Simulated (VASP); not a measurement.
# SrPb2N2 in VASP: electric field gradients with LDA

Aim: the electric field gradients of SrPb2N2 with LDA.

All numbers are computed with VASP 6.6.1; they aren't measurements. Logs are shortened: lines on timing, memory, paths and dates and some standing lists are left out, and cuts for length are marked.

### Step 1. The cell of the first run

The cell holds a slab with vacuum, 5 atoms: a = 3.469 Å, b = 3.469 Å, c = 20.807 Å, α = 90.00°, β = 90.00°, γ = 120.00°.

### Step 2. Electric field gradients, LDA

Input file INCAR:

```
PREC = Accurate
ENCUT = 520
EDIFF = 1E-8
ISMEAR = -1
SIGMA = 0.02
LREAL = False
LASPH = True
NELM = 80
ALGO = Normal
ISIF = 2
LWAVE = False
LCHARG = False
LEFG = True
NBANDS = 32
```

Input file KPOINTS:

```
regular mesh
0
Gamma
  12 12 1
```

Input file POSCAR:

```
SrPb2N2
1.0
    3.4687631412      0.0000000000      0.0000000000
   -1.7343815706      3.0040370000      0.0000000000
    0.0000000000      0.0000000000     20.8073604570
Pb N Sr
2 2 1
Direct
    0.3333333333      0.6666666667      0.6372157843
    0.6666666667      0.3333333333      0.3627842157
    0.6666666667      0.3333333333      0.5762100735
    0.3333333333      0.6666666667      0.4237899265
    0.0000000000      0.0000000000      0.5000000000
```

Potentials or basis: VASP PAW LDA potentials, release 64 (Pb_d, N, Sr_sv).

Launch:

```sh
$ cat potpaw_LDA.64/Pb_d/POTCAR potpaw_LDA.64/N/POTCAR potpaw_LDA.64/Sr_sv/POTCAR > POTCAR
$ mpirun -np 1 vasp_std > vasp.out
```

OUTCAR:

```text
PREC = Accurate
   ENCUT = 520
   EDIFF = 1E-8
   ISMEAR = -1
   LREAL = False
   LASPH = True
   NELM = 80
   ISIF = 2

 ion  position               nearest neighbor table
   1  0.333  0.667  0.637-   3 2.37   3 2.37   3 2.37   5 3.49   5 3.49   5 3.49
   2  0.667  0.333  0.363-   4 2.37   4 2.37   4 2.37   5 3.49   5 3.49   5 3.49
   3  0.667  0.333  0.576-   1 2.37   1 2.37   1 2.37   5 2.55   5 2.55   5 2.55
   4  0.333  0.667  0.424-   2 2.37   2 2.37   2 2.37   5 2.55   5 2.55   5 2.55
   5  0.000  0.000  0.500-   3 2.55   4 2.55   3 2.55   4 2.55   3 2.55   4 2.55   1 3.49   2 3.49
                             1 3.49   2 3.49   2 3.49   1 3.49

  LATTYP: Found a hexagonal cell.
 ALAT       =     3.4687631412
 C/A-ratio  =     5.9984956049

  Lattice vectors:

 A1 = (   3.4687631412,   0.0000000000,   0.0000000000)
 A2 = (  -1.7343815706,   3.0040370000,   0.0000000000)
 A3 = (   0.0000000000,   0.0000000000,  20.8073604570)

Analysis of symmetry for initial positions (statically):
=====================================================================
 Subroutine PRICEL returns:
 Original cell was already a primitive cell.

 Routine SETGRP: Setting up the symmetry group for a
 hexagonal supercell.

 Subroutine GETGRP returns: Found 12 space group operations
 (whereof 12 operations were pure point group operations)
 out of a pool of 24 trial point group operations.

The static configuration has the point symmetry D_3d.

Analysis of symmetry for dynamics (positions and initial velocities):
=====================================================================
 Subroutine PRICEL returns:
 Original cell was already a primitive cell.

 Routine SETGRP: Setting up the symmetry group for a
 hexagonal supercell.

 Subroutine GETGRP returns: Found 12 space group operations
 (whereof 12 operations were pure point group operations)
 out of a pool of 24 trial point group operations.

The dynamic configuration has the point symmetry D_3d.

 Subroutine INISYM returns: Found 12 space group operations
 (whereof 12 operations are pure point group operations),
 and found     1 'primitive' translations

----------------------------------------------------------------------------------------

                                     Primitive cell

  volume of cell :     216.8188

  direct lattice vectors                    reciprocal lattice vectors
     3.468763141  0.000000000  0.000000000     0.288287196  0.166442690  0.000000000
    -1.734381571  3.004037000  0.000000000     0.000000000  0.332885381  0.000000000
     0.000000000  0.000000000 20.807360457     0.000000000  0.000000000  0.048059916

  length of vectors
     3.468763141  3.468763141 20.807360457     0.332885381  0.332885381  0.048059916

  position of ions in fractional coordinates (direct lattice)
     0.333333333  0.666666667  0.637215784
     0.666666667  0.333333333  0.362784216
     0.666666667  0.333333333  0.576210074
     0.333333333  0.666666667  0.423789926
     0.000000000  0.000000000  0.500000000

  ion indices of the primitive-cell ions
   primitive index   ion index
                 1           1
                 2           2
                 3           3
                 4           4
                 5           5

----------------------------------------------------------------------------------------

 KPOINTS: regular mesh

Automatic generation of k-mesh.
 Grid dimensions read from file:
 generate k-points for:   12   12    1

 Generating k-lattice:

  Cartesian coordinates                     Fractional coordinates (reciprocal lattice)
     0.024023933  0.013870224  0.000000000     0.083333333  0.000000000  0.000000000
     0.000000000  0.027740448  0.000000000     0.000000000  0.083333333  0.000000000
     0.000000000  0.000000000  0.048059916     0.000000000  0.000000000  1.000000000
[... 41 lines left out ...]
 SYSTEM =  unknown system
   PREC   = accura    normal or accurate (medium, high low for compatibility)
   ISTART =      0    job   : 0-new  1-cont  2-samecut
   ICHARG =      2    charge: 1-file 2-atom 10-const
   ISPIN  =      1    spin polarized calculation?
   LNONCOLLINEAR =      F non collinear calculations
   LSORBIT =      F    spin-orbit coupling
   LASPH  =      T    aspherical Exc in radial PAW
   ENCUT  =  520.0 eV  38.22 Ry    6.18 a.u.   6.45  6.45 38.69*2*pi/ulx,y,z
   NELM   =     80;   NELMIN=  2; NELMDL= -5     # of ELM steps
   EDIFF  = 0.1E-07   stopping-criterion for ELM
   LREAL  =      F    real-space projection
   EDIFFG = 0.1E-06   stopping-criterion for IOM
   NSW    =      0    number of steps for IOM
   IBRION =     -1    ionic relax: 0-MD 1-quasi-New 2-CG
   NFREE  =      0    steps in history (QN), initial steepest desc. (CG)
   ISIF   =      2    stress and relaxation
   ISYM   =      2    0-nonsym 1-usesym 2-fastsym
   POTIM  = 0.5000    time-step for ionic-motion
   TEBEG  =    0.0;   TEEND  =   0.0 temperature during run
   PSTRESS=    0.0 pullay stress
   NELECT =      48.0000    total number of electrons
   NUPDOWN=      -1.0000    fix difference up-down
   EMIN   =  10.00;   EMAX   =-10.00  energy-range for DOS
   EFERMI =   0.00;   METHOD = LEGACY
   ISMEAR =    -1;   SIGMA  =   0.02  broadening in eV -4-tet -1-fermi 0-gaus
   EFERMI_NEDOS =   21; number of points for ismear=-14 and -15
   IALGO  =     38    algorithm
   IMIX   =      4    mixing-type and parameters
     AMIX     =   0.40;   BMIX     =  1.00
     AMIX_MAG =   1.60;   BMIX_MAG =  1.00
  volume/ion in A,a.u.               =      43.36       292.63
  Fermi-wavevector in a.u.,A,eV,Ry     =   0.990352  1.871494 13.344556  0.980797
  Thomas-Fermi vector in A             =   2.122016
   LORBIT       =      0    0 simple, 1 ext, 2 COOP (PROOUT), +10 PAW based schemes
   GGA     = CA    functional components
   LHFCALC =     F    Hartree Fock is set to
   AEXX    =    0.0000 exact exchange contribution
   IVDW    =     0    specifies the selected vdW correction
   LEPSILON=     F    determine dielectric tensor
   LRPA    =     F    only Hartree local field effects (RPA)
 non-spin polarized calculation
  energy-cutoff  :      520.00
  volume of cell :      216.82
 maximum number of plane-waves:      5933
 NGX is ok and might be reduce to    28
   NGX = 13   NGY = 13   NGZ = 77

 number of electron      48.0000000 magnetization

 Free energy of the ion-electron system (eV)
  ---------------------------------------------------
  ext. energy  EPLUGINS =         0.00000000
  ---------------------------------------------------
  free energy    TOTEN  =       -29.51389623 eV

  energy without entropy =      -29.51389623  energy(sigma->0) =      -29.51389623

 E-fermi :  -0.0172     XC(G=0):  -5.3486

 val. band max:       -0.4982416326   @ k =   0.0833   0.0000   0.0000
 cond. band min:       1.2199506759   @ k =   0.0000   0.0000   0.0000
 fundamental gap:      1.7181923085
 Fermi energy:        -0.0172365699

 k-point     1 :       0.0000    0.0000    0.0000
  band No.  band energies     occupation
      1     -33.4227      2.00000
      2     -16.7249      2.00000
      3     -16.3348      2.00000
      4     -16.3338      2.00000
      5     -16.3311      2.00000
      6     -16.3311      2.00000
[... 654 lines left out ...]
     31       6.0528      0.00000
     32       6.0528      0.00000

------------------------ aborting loop because EDIFF is reached ----------------------------------------

  FORCE on cell =-STRESS in cart. coord.  units (eV):
  Direction    XX          YY          ZZ          XY          YZ          ZX
  --------------------------------------------------------------------------------------
  -------------------------------------------------------------------------------------
  Total        1.5182055      1.5182055      1.0391008      0.0000000      0.0000000      0.0000000
  in kB       11.2187439     11.2187439      7.6784109      0.0000000      0.0000000      0.0000000
  external PRESSURE =      10.0386329 kB  Pullay stress =       0.0000000 kB

 VOLUME and BASIS-vectors are now :
 -----------------------------------------------------------------------------
  energy-cutoff  :      520.00
  volume of cell :      216.82
      direct lattice vectors                 reciprocal lattice vectors
     3.468763141  0.000000000  0.000000000     0.288287196  0.166442690  0.000000000
    -1.734381571  3.004037000  0.000000000     0.000000000  0.332885381  0.000000000
     0.000000000  0.000000000 20.807360457     0.000000000  0.000000000  0.048059916

 POSITION                                       TOTAL-FORCE (eV/Angst)
 -----------------------------------------------------------------------------------
     -0.00000      2.00269     13.25878         0.000000     -0.000000      0.179986
      1.73438      1.00135      7.54858         0.000000      0.000000     -0.179986
      1.73438      1.00135     11.98941         0.000000     -0.000000      0.021400
     -0.00000      2.00269      8.81795        -0.000000      0.000000     -0.021400
      0.00000      0.00000     10.40368         0.000000      0.000000     -0.000000
 -----------------------------------------------------------------------------------
    total drift:                               -0.000000      0.000000     -0.000000

  FREE ENERGIE OF THE ION-ELECTRON SYSTEM (eV)
  ---------------------------------------------------
  free  energy   TOTEN  =       -29.5138962332 eV

  energy  without entropy=      -29.5138962332  energy(sigma->0) =      -29.51389623

 Electric field gradients (V/A^2)
---------------------------------------------------------------------
 ion       V_xx      V_yy      V_zz      V_xy      V_xz      V_yz
---------------------------------------------------------------------
   1     132.654   132.654  -265.308    -0.000     0.000    -0.000
   2     132.654   132.654  -265.308    -0.000     0.000    -0.000
   3       7.334     7.335   -14.669     0.000    -0.000     0.000
   4       7.334     7.335   -14.669     0.000    -0.000     0.000
   5      19.926    19.926   -39.852     0.000     0.000    -0.000
---------------------------------------------------------------------

 Electric field gradients after diagonalization (V/A^2)
 (convention: |V_zz| > |V_xx| > |V_yy|)
----------------------------------------------------------------------
 ion       V_xx      V_yy      V_zz     asymmetry (V_yy - V_xx)/ V_zz
----------------------------------------------------------------------
   1     132.654   132.653  -265.308       0.000
   2     132.654   132.653  -265.308       0.000
   3       7.335     7.334   -14.669       0.000
   4       7.335     7.334   -14.669       0.000
   5      19.926    19.926   -39.852       0.000
----------------------------------------------------------------------

           NMR quadrupolar parameters

 Cq : quadrupolar parameter    Cq=e*Q*V_zz/h
 eta: asymmetry parameters     (V_yy - V_xx)/ V_zz
 Q  : nuclear electric quadrupole moment in mb (millibarn)
----------------------------------------------------------------------
 ion       Cq(MHz)       eta       Q (mb)
----------------------------------------------------------------------
   1      -0.642       0.000       1.000
   2      -0.642       0.000       1.000
   3      -0.035       0.000       1.000
   4      -0.035       0.000       1.000
   5      -0.096       0.000       1.000
----------------------------------------------------------------------
```

It took 6.2 min on 1 thread of Intel Xeon Platinum 8375C at 2.90GHz (Ice Lake), shared host; peak memory 0.36 GiB.

What came out:

| Property | Result |
| --- | --- |
| Free energy | -29.5139 eV |
| Largest force | 0.180 eV/Å |
| Band gap on the k mesh | 1.72 eV (least direct gap 1.78 eV) |
| Largest electric field gradient by atom | Pb -265.3; N -14.7; Sr -39.9 V/Å² |

Forces on the atoms (eV/Å):
```
Pb   0.000  0.000  0.180
Pb   0.000  0.000 -0.180
N    0.000  0.000  0.021
N    0.000  0.000 -0.021
Sr   0.000  0.000  0.000
```

Electric field gradients, principal values (V/Å²):
```tsv
atom	least	middle	greatest (by size)
1 Pb	132.653	132.654	-265.308
2 Pb	132.653	132.654	-265.308
3 N	7.334	7.335	-14.669
4 N	7.334	7.335	-14.669
5 Sr	19.926	19.926	-39.852
```

Caveat: there is no dipole correction, which matters where the two faces differ; without QUAD_EFG the Cq values of the log hold for a quadrupole moment of 1 mb, not for the nuclei; spin-orbit coupling is left out, which moves the levels of the heavy elements.
